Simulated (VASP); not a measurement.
# NaWO3 (Pm-3m) in VASP: further runs

Runs on NaWO3. Level: PBEsol. Tasks: single point.

Everything below comes from runs of VASP 6.6.1. Logs are shortened: lines on timing, memory, paths and dates and some standing lists are left out, and cuts for length are marked.

## Step 1: The cell of the first run

The structure is cubic, space group Pm-3m (No. 221). Conventional cell: a = 3.836 Å, b = 3.836 Å, c = 3.836 Å, α = 90.00°, β = 90.00°, γ = 90.00°. Within 3.6 Å of Na (site symmetry m-3m) lie 12 O at 2.71 Å and 8 W at 3.32 Å. Within 2.5 Å of W (site symmetry m-3m) lie 6 O at 1.92 Å. Within 2.5 Å of O (site symmetry 4/mmm) lie 2 W at 1.92 Å.

## Step 2: Single point, PBEsol (volume scaled by 0.97)

File INCAR:

```
SYSTEM = NaWO3
PREC = Accurate
ENCUT = 520
EDIFF = 1E-6
ISMEAR = 0
SIGMA = 0.1
LREAL = .False.
LASPH = .True.
NELM = 100
ALGO = Normal
ISIF = 2
LWAVE = .False.
LCHARG = .False.
GGA = PS
NBANDS = 28
```

File KPOINTS:

```
regular mesh
0
Gamma
  10 10 10
  0 0 0
```

File POSCAR:

```
NaWO3
1.0
    3.8362347026      0.0000000000      0.0000000000
    0.0000000000      3.8362347026      0.0000000000
    0.0000000000      0.0000000000      3.8362347026
Na W O
1 1 3
Direct
    0.0000000000      0.0000000000      0.0000000000
    0.5000000000      0.5000000000      0.5000000000
    0.5000000000      0.5000000000      0.0000000000
    0.0000000000      0.5000000000      0.5000000000
    0.5000000000      0.0000000000      0.5000000000
```

Potentials or basis: VASP PAW PBE potentials, release 64 (Na_pv, W_sv, O).

On the command line:

```sh
> cat potpaw_PBE.64/Na_pv/POTCAR potpaw_PBE.64/W_sv/POTCAR potpaw_PBE.64/O/POTCAR > POTCAR
> mpirun -np 1 vasp_std > vasp.out
```

OUTCAR:

```text
SYSTEM = NaWO3
   PREC = Accurate
   ENCUT = 520
   EDIFF = 1E-6
   ISMEAR = 0
   LREAL = .False.
   LASPH = .True.
   NELM = 100
   ISIF = 2
   GGA = PS

 ion  position               nearest neighbor table
   1  0.000  0.000  0.000-
   2  0.500  0.500  0.500-   3 1.92   4 1.92   5 1.92   3 1.92   5 1.92   4 1.92
   3  0.500  0.500  0.000-   2 1.92   2 1.92
   4  0.000  0.500  0.500-   2 1.92   2 1.92
   5  0.500  0.000  0.500-   2 1.92   2 1.92

  LATTYP: Found a simple cubic cell.
 ALAT       =     3.8362347026

  Lattice vectors:

 A1 = (   3.8362347026,   0.0000000000,   0.0000000000)
 A2 = (   0.0000000000,   3.8362347026,   0.0000000000)
 A3 = (   0.0000000000,   0.0000000000,   3.8362347026)

Analysis of symmetry for initial positions (statically):
=====================================================================
 Subroutine PRICEL returns:
 Original cell was already a primitive cell.

 Routine SETGRP: Setting up the symmetry group for a
 simple cubic supercell.

 Subroutine GETGRP returns: Found 48 space group operations
 (whereof 48 operations were pure point group operations)
 out of a pool of 48 trial point group operations.

The static configuration has the point symmetry O_h .

Analysis of symmetry for dynamics (positions and initial velocities):
=====================================================================
 Subroutine PRICEL returns:
 Original cell was already a primitive cell.

 Routine SETGRP: Setting up the symmetry group for a
 simple cubic supercell.

 Subroutine GETGRP returns: Found 48 space group operations
 (whereof 48 operations were pure point group operations)
 out of a pool of 48 trial point group operations.

The dynamic configuration has the point symmetry O_h .

 Subroutine INISYM returns: Found 48 space group operations
 (whereof 48 operations are pure point group operations),
 and found     1 'primitive' translations

----------------------------------------------------------------------------------------

                                     Primitive cell

  volume of cell :      56.4567

  direct lattice vectors                    reciprocal lattice vectors
     3.836234703  0.000000000  0.000000000     0.260672268  0.000000000  0.000000000
     0.000000000  3.836234703  0.000000000     0.000000000  0.260672268  0.000000000
     0.000000000  0.000000000  3.836234703     0.000000000  0.000000000  0.260672268

[... 90 lines left out ...]
   LREAL  =      F    real-space projection
   EDIFFG = 0.1E-04   stopping-criterion for IOM
   NSW    =      0    number of steps for IOM
   IBRION =     -1    ionic relax: 0-MD 1-quasi-New 2-CG
   NFREE  =      0    steps in history (QN), initial steepest desc. (CG)
   ISIF   =      2    stress and relaxation
   ISYM   =      2    0-nonsym 1-usesym 2-fastsym
   POTIM  = 0.5000    time-step for ionic-motion
   TEBEG  =    0.0;   TEEND  =   0.0 temperature during run
   PSTRESS=    0.0 pullay stress
   NELECT =      39.0000    total number of electrons
   NUPDOWN=      -1.0000    fix difference up-down
   EMIN   =  10.00;   EMAX   =-10.00  energy-range for DOS
   EFERMI =   0.00;   METHOD = LEGACY
   ISMEAR =     0;   SIGMA  =   0.10  broadening in eV -4-tet -1-fermi 0-gaus
   EFERMI_NEDOS =   21; number of points for ismear=-14 and -15
   IALGO  =     38    algorithm
   IMIX   =      4    mixing-type and parameters
     AMIX     =   0.40;   BMIX     =  1.00
     AMIX_MAG =   1.60;   BMIX_MAG =  1.00
  volume/ion in A,a.u.               =      11.29        76.20
  Fermi-wavevector in a.u.,A,eV,Ry     =   1.447187  2.734786 28.495349  2.094349
  Thomas-Fermi vector in A             =   2.565170
   LORBIT       =      0    0 simple, 1 ext, 2 COOP (PROOUT), +10 PAW based schemes
   GGA     = PS    functional components
   LHFCALC =     F    Hartree Fock is set to
   AEXX    =    0.0000 exact exchange contribution
   IVDW    =     0    specifies the selected vdW correction
   LEPSILON=     F    determine dielectric tensor
   LRPA    =     F    only Hartree local field effects (RPA)
 non-spin polarized calculation
 Gauss-broadening in eV      SIGMA  =   0.10
  energy-cutoff  :      520.00
  volume of cell :       56.46
 maximum number of plane-waves:      1568
 NGX is ok and might be reduce to    30
   NGX = 15   NGY = 15   NGZ = 15

 number of electron      39.0000030 magnetization

 Free energy of the ion-electron system (eV)
  ---------------------------------------------------
  ext. energy  EPLUGINS =         0.00000000
  ---------------------------------------------------
  free energy    TOTEN  =       -41.55737510 eV

  energy without entropy =      -41.54566285  energy(sigma->0) =      -41.55151898

 E-fermi :   6.2825     XC(G=0): -11.1727

 val. band max:        6.2597259303   @ k =   0.2000   0.1000   0.0000
 cond. band min:       6.2852673049   @ k =   0.3000   0.2000   0.1000
 fundamental gap:      0.0255413746
 Fermi energy:         6.2824811533

 k-point     1 :       0.0000    0.0000    0.0000
  band No.  band energies     occupation
      1     -69.7464      2.00000
      2     -34.0718      2.00000
      3     -34.0718      2.00000
      4     -34.0718      2.00000
      5     -18.1475      2.00000
      6     -18.1475      2.00000
[... 733 lines left out ...]
     27      15.8463      0.00000
     28      16.9690      0.00000

 [... further k-points ...]

------------------------ aborting loop because EDIFF is reached ----------------------------------------

  FORCE on cell =-STRESS in cart. coord.  units (eV):
  Direction    XX          YY          ZZ          XY          YZ          ZX
  --------------------------------------------------------------------------------------
  -------------------------------------------------------------------------------------
  Total        3.1711666      3.1711666      3.1711666      0.0000000      0.0000000     -0.0000000
  in kB       89.9941191     89.9941191     89.9941191      0.0000000      0.0000000     -0.0000000
  external PRESSURE =      89.9941191 kB  Pullay stress =       0.0000000 kB

 VOLUME and BASIS-vectors are now :
 -----------------------------------------------------------------------------
  energy-cutoff  :      520.00
  volume of cell :       56.46
      direct lattice vectors                 reciprocal lattice vectors
     3.836234703  0.000000000  0.000000000     0.260672268  0.000000000  0.000000000
     0.000000000  3.836234703  0.000000000     0.000000000  0.260672268  0.000000000
     0.000000000  0.000000000  3.836234703     0.000000000  0.000000000  0.260672268

 POSITION                                       TOTAL-FORCE (eV/Angst)
 -----------------------------------------------------------------------------------
      0.00000      0.00000      0.00000         0.000000      0.000000      0.000000
      1.91812      1.91812      1.91812         0.000000      0.000000      0.000000
      1.91812      1.91812      0.00000         0.000000      0.000000      0.000000
      0.00000      1.91812      1.91812         0.000000      0.000000      0.000000
      1.91812      0.00000      1.91812         0.000000      0.000000      0.000000
 -----------------------------------------------------------------------------------
    total drift:                                0.000000      0.000000     -0.000000

  FREE ENERGIE OF THE ION-ELECTRON SYSTEM (eV)
  ---------------------------------------------------
  free  energy   TOTEN  =       -41.5573751039 eV

  energy  without entropy=      -41.5456628474  energy(sigma->0) =      -41.55151898
```

stdout:

```text
POSCAR found type information on POSCAR NaW O
 POSCAR found :  3 types and       5 ions
 scaLAPACK will be used
 -----------------------------------------------------------------------------
|                                                                             |
|                                                                             |
|     You enforced a specific xc type in the INCAR file but a different       |
|     I HOPE YOU KNOW WHAT YOU ARE DOING!                                     |
|                                                                             |
 -----------------------------------------------------------------------------

 LDA part: xc-table for (Slater+PW92), standard interpolation
 POSCAR, INCAR and KPOINTS ok, starting setup
 FFT: planning ... GRIDC
 FFT: planning ... GRID_SOFT
 FFT: planning ... GRID
 WAVECAR not read
 entering main loop
```

It took 1.9 min on 1 thread of AMD EPYC 7R13, shared host; peak memory 0.19 GiB.

Results:

| Quantity | Value |
| --- | --- |
| Free energy | -41.5574 eV |
| Pressure | 9.0 GPa |

Caveat: the PAW data sets were made with another functional, which shifts forces and pressure a little; spin-orbit coupling is left out, which moves the levels of the heavy elements; an odd number of electrons without spin polarisation forces a metal; a magnetic or distorted state may lie lower.

(Continued in part 2 of 2.)
